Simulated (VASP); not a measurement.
# ZnSe (Stilleite): the band gap up a ladder of functionals, part 5 of 6

Aim: the band gap of ZnSe (Stilleite) at many levels of theory on one cell, with the cost of each. LASPH is on for some levels and off for others; the table marks which. The start is a cell from a database of measured crystal structures.

VASP 6.6.1, plane waves and PAW; the level of theory is named at each step.

Still holding for the runs below: Spin-orbit coupling is off here; it would split degenerate levels, and it lifts a valence top of Se p states by about 0.1 eV.

So far, least gap on mesh and path (eV): step 2 (bands, level LDA, k 4×4×4) 1.05; step 4 (bands, level r2SCAN, k 4×4×4) 1.86; step 5 (bands, level TB-mBJ, k 4×4×4) 2.80; step 6 (bands, level SCAN, k 4×4×4) 1.76; step 8 (bands, level HSE06, k 4×4×4) 2.45.

## Step 10: Bands with r2SCAN-EpsX, k 4×4×4

This step: r2SCAN-EpsX, exact-exchange share 1/7.773; plane waves and PAW (Zn, Se) (VASP 6.6.1).

Here the share of exact exchange is set to the inverse of the computed dielectric constant, since screening weakens exchange.

INCAR reads:

```
SYSTEM = ZnSe
PREC = Accurate
ENCUT = 400
EDIFF = 1E-06
NELM = 100
ISMEAR = 0
SIGMA = 0.02
LREAL = .FALSE.
ALGO = Normal
LHFCALC = .TRUE.
AEXX = 0.129
METAGGA = R2SCAN
LASPH = .TRUE.
NBANDS = 15
PRECFOCK = Fast
HFRCUT = -1
LORBIT = 11
LWAVE = .FALSE.
LCHARG = .FALSE.
KPAR = 4
```

POSCAR reads:

```
ZnSe
1.0
    0.0000000000      2.8338000000      2.8338000000
    2.8338000000      0.0000000000      2.8338000000
    2.8338000000      2.8338000000      0.0000000000
Zn Se
1 1
Direct
    0.0000000000      0.0000000000      0.0000000000
    0.2500000000      0.2500000000      0.2500000000
```

KPOINTS reads:

```
Automatic mesh
0
Gamma
4 4 4
0 0 0
```

KPOINTS_OPT reads:

```
Line mode
6
Line-mode
Reciprocal
  0.00000000   0.00000000   0.00000000 GAMMA
  0.50000000   0.00000000   0.50000000 X

  0.50000000   0.00000000   0.50000000 X
  0.50000000   0.25000000   0.75000000 W

  0.50000000   0.25000000   0.75000000 W
  0.37500000   0.37500000   0.75000000 K

  0.37500000   0.37500000   0.75000000 K
  0.00000000   0.00000000   0.00000000 GAMMA

  0.00000000   0.00000000   0.00000000 GAMMA
  0.50000000   0.50000000   0.50000000 L

  0.50000000   0.50000000   0.50000000 L
  0.62500000   0.25000000   0.62500000 U

  0.62500000   0.25000000   0.62500000 U
  0.50000000   0.25000000   0.75000000 W

  0.50000000   0.25000000   0.75000000 W
  0.50000000   0.50000000   0.50000000 L

  0.50000000   0.50000000   0.50000000 L
  0.37500000   0.37500000   0.75000000 K

  0.62500000   0.25000000   0.62500000 U
  0.50000000   0.00000000   0.50000000 X
```

Potentials, in the order of the species: Zn and Se (PBE family, release 64).

Run with:

```sh
mpirun -np 4 vasp_std
```

Numbers of over 12 decimals in the logs are rounded to 6 here.

The program printed:

```text
[banner, memory and clock lines left out]
running    4 mpi-ranks, on    1 nodes
[...]
[... a notice as in an earlier step ...]

 LDA part: xc-table for (None), standard interpolation
 found WAVECAR, reading the header
 POSCAR, INCAR and KPOINTS ok, starting setup
[...]
HFRCUT set to (new)   8.859509
 reading WAVECAR
 the WAVECAR file was read successfully
 initial charge from wavefunction
 entering main loop
       N       E                     dE             d eps       ncg     rms          rms(c)
DAV:   1    -0.235821030803E+02   -0.23582E+02   -0.76578E-01   240   0.193E+01    0.215E+00
DAV:   2    -0.235575129036E+02    0.24590E-01   -0.18257E-01   275   0.923E+00    0.900E-01
DAV:   3    -0.235607594818E+02   -0.32466E-02   -0.14707E-02   296   0.167E+00    0.557E-01
DAV:   4    -0.235609038394E+02   -0.14436E-03   -0.92037E-04   276   0.465E-01    0.337E-01
[...]
DAV:  11    -0.235610486481E+02   -0.22173E-05   -0.19581E-07   120   0.465E-03    0.676E-03
DAV:  12    -0.235610499307E+02   -0.12826E-05   -0.84721E-08   120   0.302E-03    0.376E-03
DAV:  13    -0.235610506778E+02   -0.74705E-06   -0.36609E-08   120   0.198E-03
   1 F= -.23561051E+02 E0= -.23561051E+02  d E =-.604977E-26
 Start KPOINTS_OPT (optional k-point list driver)
k-point batch [1-8\60]
       N       E                     dE             ncg
DAV:   1    -0.261270251558E+01   -0.29080E+04      240
DAV:   2    -0.734466987142E+03   -0.73185E+03      268
DAV:   3    -0.779844192735E+03   -0.45377E+02      289
DAV:   4    -0.780339677505E+03   -0.49548E+00      324
DAV:   5    -0.780342107902E+03   -0.24304E-02      324
DAV:   6    -0.780342124911E+03   -0.17009E-04      324
DAV:   7    -0.780342125080E+03   -0.16865E-06      253
[...]
k-point batch [57-60\60]
       N       E                     dE             ncg
DAV:   1     0.205635884123E+04   -0.24628E+04      120
DAV:   2     0.169654539366E+04   -0.35981E+03      141
DAV:   3     0.167526547935E+04   -0.21280E+02      148
DAV:   4     0.167504144696E+04   -0.22403E+00      176
DAV:   5     0.167504032023E+04   -0.11267E-02      169
DAV:   6     0.167504031281E+04   -0.74162E-05      169
DAV:   7     0.167504031275E+04   -0.65164E-07      137
```

Wall time 2 min (4 MPI ranks of Intel Xeon Platinum 8488C (Sapphire Rapids), shared host); peak memory 0.61 GiB.

Parts of OUTCAR (step 10):

```text
 POSITION                                       TOTAL-FORCE (eV/Angst)
 -----------------------------------------------------------------------------------
      0.00000      0.00000      0.00000         0.000000      0.000000      0.000000
      1.41690      1.41690      1.41690        -0.000000     -0.000000     -0.000000
 -----------------------------------------------------------------------------------
    total drift:                                0.000116      0.000062      0.000062

  FREE ENERGIE OF THE ION-ELECTRON SYSTEM (eV)
  ---------------------------------------------------
  free  energy   TOTEN  =       -23.5610506778 eV

  energy  without entropy=      -23.5610506778  energy(sigma->0) =      -23.56105068

[... 2 parts as in an earlier step ...]

[... 1 further part left out ...]
[key lines of the parts left out:]
E-fermi :   0.9968
```

The k-mesh is coarse for unscreened exact exchange, which converges slowly with it. The share of exact exchange rests on that dielectric constant; a constant that is too large makes it too small.

The electronic bands at the labelled points (eV, zero at the valence-band top; v1 is the highest filled band, c1 the lowest empty one):

```
          point     v4     v3     v2     v1    c1    c2     c3     c4
              Γ  -7.19   0.00   0.00   0.00  2.68  7.18   7.18   7.18
0.40 of the way  -7.18  -2.29  -0.95  -0.95  5.00  5.65   8.81   8.81
              X  -6.99  -5.03  -2.30  -2.30  4.06  4.69  12.49  13.11
0.40 of the way  -6.95  -4.98  -2.53  -2.47  4.67  5.28  11.34  11.45
              W  -6.87  -4.86  -2.95  -2.77  6.61  7.04   8.48   9.03
0.60 of the way  -6.90  -4.90  -3.21  -2.15  5.28  6.96   9.65  10.10
              K  -6.91  -4.91  -3.27  -1.89  4.77  6.94  10.54  10.86
0.60 of the way  -7.18  -2.78  -1.25  -0.31  4.78  6.98   7.80   8.17
              Γ  -7.19   0.00   0.00   0.00  2.68  7.18   7.18   7.18
0.40 of the way  -7.19  -2.41  -0.35  -0.35  4.04  7.45   7.72   7.72
              L  -7.02  -5.48  -0.91  -0.91  3.88  7.72   7.72   9.93
0.40 of the way  -6.99  -5.29  -1.92  -1.18  4.88  7.10   8.44  10.03
              U  -6.91  -4.91  -3.27  -1.89  4.77  6.94  10.54  10.86
0.40 of the way  -6.90  -4.90  -3.21  -2.15  5.28  6.96   9.65  10.10
              W  -6.87  -4.86  -2.95  -2.77  6.61  7.04   8.48   9.03
0.60 of the way  -6.98  -5.23  -2.12  -1.31  5.18  6.89   8.66  10.03
              L  -7.02  -5.48  -0.91  -0.91  3.88  7.72   7.72   9.93
0.40 of the way  -6.99  -5.29  -1.92  -1.18  4.88  7.10   8.44  10.03
              K  -6.91  -4.91  -3.27  -1.89  4.77  6.94  10.54  10.86
      jump to U  -6.91  -4.91  -3.27  -1.89  4.77  6.94  10.54  10.86
0.40 of the way  -6.94  -4.98  -2.83  -2.15  4.44  5.58  11.39  11.96
              X  -6.99  -5.03  -2.30  -2.30  4.06  4.69  12.49  13.11
```

Of the projections kept (Zn, Se), the largest for each band there; the rest of the weight can lie on other orbitals:

| point | v4 | v3 | v2 | v1 | c1 | c2 | c3 | c4 |
| --- | --- | --- | --- | --- | --- | --- | --- | --- |
| Γ | Zn 1.00 | Se 0.80 | Se 0.80 | Se 0.80 | Zn 0.54 | Zn 0.72 | Zn 0.72 | Zn 0.72 |
| X | Zn 0.97 | Zn 0.57 | Se 0.76 | Se 0.76 | Zn 0.63 | Zn 0.67 | Se 0.79 | Zn 0.52 |
| W | Zn 0.97 | Zn 0.51 | Se 0.69 | Se 0.75 | Se 0.69 | Se 0.51 | Zn 0.66 | Zn 0.51 |
| K | Zn 0.97 | Zn 0.52 | Se 0.71 | Se 0.76 | Zn 0.65 | Se 0.56 | Se 0.67 | Se 0.52 |
| Γ | Zn 1.00 | Se 0.80 | Se 0.80 | Se 0.80 | Zn 0.54 | Zn 0.72 | Zn 0.72 | Zn 0.72 |
| L | Zn 0.98 | Se 0.58 | Se 0.77 | Se 0.77 | Zn 0.65 | Zn 0.64 | Zn 0.64 | Se 0.76 |

The gap is 2.68 eV, direct at Γ. Against LDA that is +1.63 eV; this run took 11 times the core time, on fewer points of the path.

## Step 11: Bands with PBE-EpsX, k 4×4×4

This step: PBE-EpsX, exact-exchange share 1/7.773; plane waves and PAW (Zn, Se) (VASP 6.6.1).

Here the share of exact exchange is set to the inverse of the computed dielectric constant, since screening weakens exchange.

Changes to INCAR since step 10:

```diff
@@ -11,3 +11,3 @@
 AEXX = 0.129
-METAGGA = R2SCAN
+GGA = PE
 LASPH = .TRUE.
```

POSCAR is that of step 10.

KPOINTS is that of step 10.

KPOINTS_OPT is that of step 10.

Run with:

```sh
mpirun -np 4 vasp_std
```

The program printed:

```text
[banner, memory and clock lines left out]
running    4 mpi-ranks, on    1 nodes
[...]
LDA part: xc-table for (Slater+PW92), standard interpolation
 found WAVECAR, reading the header
 POSCAR, INCAR and KPOINTS ok, starting setup
[...]
HFRCUT set to (new)   8.859509
 reading WAVECAR
 the WAVECAR file was read successfully
 initial charge from wavefunction
 entering main loop
       N       E                     dE             d eps       ncg     rms          rms(c)
DAV:   1    -0.694440810285E+01   -0.69444E+01   -0.17885E-01   337   0.119E+01    0.106E+00
DAV:   2    -0.693830956473E+01    0.60985E-02   -0.50695E-02   282   0.483E+00    0.486E-01
DAV:   3    -0.693863579240E+01   -0.32623E-03   -0.38221E-03   303   0.740E-01    0.305E-01
DAV:   4    -0.693855156914E+01    0.84223E-04   -0.20938E-04   261   0.247E-01    0.181E-01
DAV:   5    -0.693852953556E+01    0.22034E-04   -0.33545E-05   276   0.475E-02    0.103E-01
DAV:   6    -0.693852236254E+01    0.71730E-05   -0.59696E-06   254   0.317E-02    0.594E-02
DAV:   7    -0.693851958866E+01    0.27739E-05   -0.78826E-07   155   0.881E-03    0.336E-02
DAV:   8    -0.693851855534E+01    0.10333E-05   -0.39775E-07   141   0.574E-03    0.186E-02
DAV:   9    -0.693851815464E+01    0.40070E-06   -0.13707E-07   141   0.358E-03
   1 F= -.69385182E+01 E0= -.69385182E+01  d E =-.287659E-32
 Start KPOINTS_OPT (optional k-point list driver)
k-point batch [1-8\60]
       N       E                     dE             ncg
DAV:   1     0.326813225305E+02   -0.28727E+04      240
DAV:   2    -0.681594058871E+03   -0.71428E+03      268
DAV:   3    -0.726052139628E+03   -0.44458E+02      282
DAV:   4    -0.726561312284E+03   -0.50917E+00      324
DAV:   5    -0.726563930670E+03   -0.26184E-02      324
DAV:   6    -0.726563949373E+03   -0.18703E-04      331
DAV:   7    -0.726563949561E+03   -0.18851E-06      260
[...]
k-point batch [57-60\60]
       N       E                     dE             ncg
DAV:   1     0.207551019474E+04   -0.24436E+04      120
DAV:   2     0.172307127038E+04   -0.35244E+03      141
DAV:   3     0.170234374600E+04   -0.20728E+02      148
DAV:   4     0.170211839093E+04   -0.22536E+00      176
DAV:   5     0.170211721855E+04   -0.11724E-02      169
DAV:   6     0.170211721044E+04   -0.81119E-05      169
DAV:   7     0.170211721037E+04   -0.74201E-07      137
```

Run time: 1.7 min. Hardware: 4 MPI ranks; peak memory 0.62 GiB.

From OUTCAR (step 11):

```text
 POSITION                                       TOTAL-FORCE (eV/Angst)
 -----------------------------------------------------------------------------------
      0.00000      0.00000      0.00000         0.000000      0.000000      0.000000
      1.41690      1.41690      1.41690        -0.000000     -0.000000     -0.000000
 -----------------------------------------------------------------------------------
    total drift:                                0.000118      0.000106      0.000049

  FREE ENERGIE OF THE ION-ELECTRON SYSTEM (eV)
  ---------------------------------------------------
  free  energy   TOTEN  =        -6.9385181546 eV

  energy  without entropy=       -6.9385181546  energy(sigma->0) =       -6.93851815

[... 2 parts as in an earlier step ...]

[... 1 further part left out ...]
[key lines of the parts left out:]
E-fermi :   1.2796
```

Electronic bands along the path, in eV, zero at the valence-band top; v1 is the highest filled band, c1 the lowest empty one:

```
          point     v4     v3     v2     v1    c1    c2     c3     c4
              Γ  -7.08   0.00   0.00   0.00  2.21  6.75   6.75   6.75
0.40 of the way  -7.07  -2.33  -0.95  -0.95  4.59  5.27   8.33   8.33
              X  -6.88  -5.01  -2.27  -2.27  3.78  4.35  11.86  12.43
0.40 of the way  -6.84  -4.96  -2.50  -2.44  4.38  4.92  10.79  10.88
              W  -6.76  -4.86  -2.91  -2.74  6.33  6.60   7.96   8.61
0.60 of the way  -6.79  -4.89  -3.16  -2.13  4.95  6.58   9.16   9.61
              K  -6.80  -4.90  -3.23  -1.87  4.44  6.56  10.05  10.34
0.60 of the way  -7.07  -2.81  -1.24  -0.31  4.34  6.58   7.35   7.76
              Γ  -7.08   0.00   0.00   0.00  2.21  6.75   6.75   6.75
0.40 of the way  -7.08  -2.44  -0.35  -0.35  3.60  7.03   7.27   7.27
              L  -6.91  -5.44  -0.90  -0.90  3.46  7.32   7.32   9.55
0.40 of the way  -6.88  -5.25  -1.92  -1.17  4.47  6.74   8.01   9.57
              U  -6.80  -4.90  -3.23  -1.87  4.44  6.56  10.05  10.34
0.40 of the way  -6.79  -4.89  -3.16  -2.13  4.95  6.58   9.16   9.61
              W  -6.76  -4.86  -2.91  -2.74  6.33  6.60   7.96   8.61
0.60 of the way  -6.87  -5.20  -2.12  -1.30  4.76  6.54   8.23   9.57
              L  -6.91  -5.44  -0.90  -0.90  3.46  7.32   7.32   9.55
0.40 of the way  -6.88  -5.25  -1.92  -1.17  4.47  6.74   8.01   9.57
              K  -6.80  -4.90  -3.23  -1.87  4.44  6.56  10.05  10.34
      jump to U  -6.80  -4.90  -3.23  -1.87  4.44  6.56  10.05  10.34
0.40 of the way  -6.83  -4.96  -2.80  -2.12  4.14  5.23  10.84  11.38
              X  -6.88  -5.01  -2.27  -2.27  3.78  4.35  11.86  12.43
```

Of the projections kept (Zn, Se), the largest for each band there; the rest of the weight can lie on other orbitals:

| point | v4 | v3 | v2 | v1 | c1 | c2 | c3 | c4 |
| --- | --- | --- | --- | --- | --- | --- | --- | --- |
| Γ | Zn 1.00 | Se 0.80 | Se 0.80 | Se 0.80 | Zn 0.54 | Zn 0.73 | Zn 0.73 | Zn 0.73 |
| X | Zn 0.97 | Zn 0.59 | Se 0.76 | Se 0.76 | Zn 0.64 | Zn 0.66 | Se 0.80 | Zn 0.52 |
| W | Zn 0.97 | Zn 0.53 | Se 0.69 | Se 0.75 | Se 0.70 | Se 0.53 | Zn 0.67 | Zn 0.52 |
| K | Zn 0.97 | Zn 0.53 | Se 0.71 | Se 0.75 | Zn 0.64 | Se 0.57 | Se 0.66 | Se 0.51 |
| Γ | Zn 1.00 | Se 0.80 | Se 0.80 | Se 0.80 | Zn 0.54 | Zn 0.73 | Zn 0.73 | Zn 0.73 |
| L | Zn 0.98 | Se 0.57 | Se 0.77 | Se 0.77 | Zn 0.65 | Zn 0.64 | Zn 0.64 | Se 0.76 |

The gap is 2.21 eV, direct at Γ. Against LDA that is +1.16 eV; this run took 8.9 times the core time, on fewer points of the path.

## Step 12: Bands with HSE03, k 4×4×4

This step: HSE03; plane waves and PAW (Zn, Se) (VASP 6.6.1).

HSE03, as typed here, screens exact exchange more strongly than HSE06 (HFSCREEN 0.3 against 0.2).

Changes to INCAR since step 11:

```diff
@@ -10,4 +10,5 @@
 LHFCALC = .TRUE.
-AEXX = 0.129
+AEXX = 0.25
 GGA = PE
+HFSCREEN = 0.3
 LASPH = .TRUE.
@@ -15,3 +16,2 @@
 PRECFOCK = Fast
-HFRCUT = -1
 LORBIT = 11
```

POSCAR is that of step 11.

KPOINTS is that of step 11.

KPOINTS_OPT is that of step 11.

Run with:

```sh
mpirun -np 4 vasp_std
```

The program printed:

```text
[... set-up lines as in an earlier step ...]
 entering main loop
       N       E                     dE             d eps       ncg     rms          rms(c)
DAV:   1    -0.718334434215E+01   -0.71833E+01   -0.66423E-01   329   0.236E+01    0.213E+00
DAV:   2    -0.715982167405E+01    0.23523E-01   -0.16673E-01   275   0.833E+00    0.108E+00
DAV:   3    -0.716022450124E+01   -0.40283E-03   -0.16624E-02   303   0.196E+00    0.683E-01
DAV:   4    -0.715996006917E+01    0.26443E-03   -0.12683E-03   261   0.430E-01    0.397E-01
[...]
DAV:   8    -0.715982688015E+01    0.38259E-05   -0.13611E-06   254   0.922E-03    0.377E-02
DAV:   9    -0.715982587348E+01    0.10067E-05   -0.46370E-07   162   0.555E-03    0.205E-02
DAV:  10    -0.715982531357E+01    0.55992E-06   -0.20839E-07   148   0.378E-03
   1 F= -.71598253E+01 E0= -.71598253E+01  d E =-.170938E-12
 Start KPOINTS_OPT (optional k-point list driver)
k-point batch [1-8\60]
       N       E                     dE             ncg
DAV:   1     0.235884793840E+02   -0.28818E+04      240
DAV:   2    -0.740303927115E+03   -0.76389E+03      268
DAV:   3    -0.791825991582E+03   -0.51522E+02      275
DAV:   4    -0.792597080743E+03   -0.77109E+00      310
DAV:   5    -0.792601956651E+03   -0.48759E-02      317
DAV:   6    -0.792601990191E+03   -0.33540E-04      317
DAV:   7    -0.792601990507E+03   -0.31544E-06      246
[...]
k-point batch [57-60\60]
       N       E                     dE             ncg
DAV:   1     0.207385613044E+04   -0.24453E+04      120
DAV:   2     0.169324373631E+04   -0.38061E+03      141
DAV:   3     0.166933644974E+04   -0.23907E+02      148
DAV:   4     0.166899803576E+04   -0.33841E+00      162
DAV:   5     0.166899600490E+04   -0.20309E-02      169
DAV:   6     0.166899599206E+04   -0.12837E-04      169
DAV:   7     0.166899599195E+04   -0.11124E-06      123
```

Wall time 1.8 min (4 MPI ranks); peak memory 0.96 GiB.

Parts of OUTCAR (step 12):

```text
 POSITION                                       TOTAL-FORCE (eV/Angst)
 -----------------------------------------------------------------------------------
      0.00000      0.00000      0.00000         0.000000      0.000000      0.000000
      1.41690      1.41690      1.41690        -0.000000     -0.000000     -0.000000
 -----------------------------------------------------------------------------------
    total drift:                                0.000174      0.000166      0.000090

  FREE ENERGIE OF THE ION-ELECTRON SYSTEM (eV)
  ---------------------------------------------------
  free  energy   TOTEN  =        -7.1598253136 eV

  energy  without entropy=       -7.1598253136  energy(sigma->0) =       -7.15982531

[... 2 parts as in an earlier step ...]

[... 1 further part left out ...]
[key lines of the parts left out:]
E-fermi :   1.1788
```

Electronic bands along the path, in eV, zero at the valence-band top; v1 is the highest filled band, c1 the lowest empty one:

```csv
point,v4,v3,v2,v1,c1,c2,c3,c4
Γ,-7.78,0.00,0.00,0.00,2.23,6.72,6.72,6.72
0.40 of the way,-7.77,-2.33,-0.95,-0.95,4.59,5.22,8.34,8.34
X,-7.55,-5.07,-2.28,-2.28,3.67,4.29,11.93,12.55
0.40 of the way,-7.51,-5.00,-2.51,-2.45,4.27,4.88,10.83,10.92
W,-7.44,-4.86,-2.95,-2.74,6.23,6.64,7.97,8.55
0.60 of the way,-7.47,-4.90,-3.18,-2.14,4.88,6.56,9.16,9.60
K,-7.48,-4.92,-3.25,-1.87,4.37,6.53,10.04,10.37
0.60 of the way,-7.77,-2.81,-1.26,-0.31,4.36,6.54,7.35,7.72
Γ,-7.78,0.00,0.00,0.00,2.23,6.72,6.72,6.72
0.40 of the way,-7.78,-2.44,-0.35,-0.35,3.61,7.01,7.26,7.26
L,-7.60,-5.46,-0.90,-0.90,3.45,7.27,7.27,9.52
0.40 of the way,-7.56,-5.27,-1.92,-1.17,4.46,6.68,7.98,9.58
U,-7.48,-4.92,-3.25,-1.87,4.37,6.53,10.04,10.37
0.40 of the way,-7.47,-4.90,-3.18,-2.14,4.88,6.56,9.16,9.60
W,-7.44,-4.86,-2.95,-2.74,6.23,6.64,7.97,8.55
0.60 of the way,-7.55,-5.21,-2.12,-1.30,4.76,6.47,8.21,9.57
L,-7.60,-5.46,-0.90,-0.90,3.45,7.27,7.27,9.52
0.40 of the way,-7.56,-5.27,-1.92,-1.17,4.46,6.68,7.98,9.58
K,-7.48,-4.92,-3.25,-1.87,4.37,6.53,10.04,10.37
jump to U,-7.48,-4.92,-3.25,-1.87,4.37,6.53,10.04,10.37
0.40 of the way,-7.51,-5.00,-2.81,-2.12,4.05,5.18,10.88,11.44
X,-7.55,-5.07,-2.28,-2.28,3.67,4.29,11.93,12.55
```

Of the projections kept (Zn, Se), the largest for each band there; the rest of the weight can lie on other orbitals:

| point | v4 | v3 | v2 | v1 | c1 | c2 | c3 | c4 |
| --- | --- | --- | --- | --- | --- | --- | --- | --- |
| Γ | Zn 1.00 | Se 0.81 | Se 0.81 | Se 0.81 | Zn 0.54 | Zn 0.72 | Zn 0.72 | Zn 0.72 |
| X | Zn 0.96 | Zn 0.54 | Se 0.77 | Se 0.77 | Zn 0.63 | Zn 0.67 | Se 0.79 | Zn 0.52 |
| W | Zn 0.96 | Zn 0.51 | Se 0.71 | Se 0.75 | Se 0.70 | Se 0.52 | Zn 0.66 | Zn 0.51 |
| K | Zn 0.96 | Zn 0.51 | Se 0.72 | Se 0.77 | Zn 0.64 | Se 0.57 | Se 0.67 | Se 0.52 |
| Γ | Zn 1.00 | Se 0.81 | Se 0.81 | Se 0.81 | Zn 0.54 | Zn 0.72 | Zn 0.72 | Zn 0.72 |
| L | Zn 0.98 | Se 0.58 | Se 0.78 | Se 0.78 | Zn 0.65 | Zn 0.64 | Zn 0.64 | Se 0.76 |

The gap is 2.23 eV, direct at Γ. Against LDA that is +1.19 eV; this run took 9.6 times the core time, on fewer points of the path.

(Part 5 of 6 ends here.)

[Lines on the potential files, build, host, timing and source positions are cut from VASP's logs without a mark.]

[Logs are printed without paths, hosts, clocks, repeated set-up lines and the standing remarks that a program may print on its own settings, such as how far it seeks lower states.]

[Hosts, paths, dates, database ids (printed as entryN), source tags and the programs' standing remarks are cut or masked in the printed files.]

[A measured line is paired with the nearest computed mode of its activity, which favours agreement.]

[In band tables of VASP the shares of atoms and orbitals are scaled to a sum of 1 inside the atoms' spheres.]
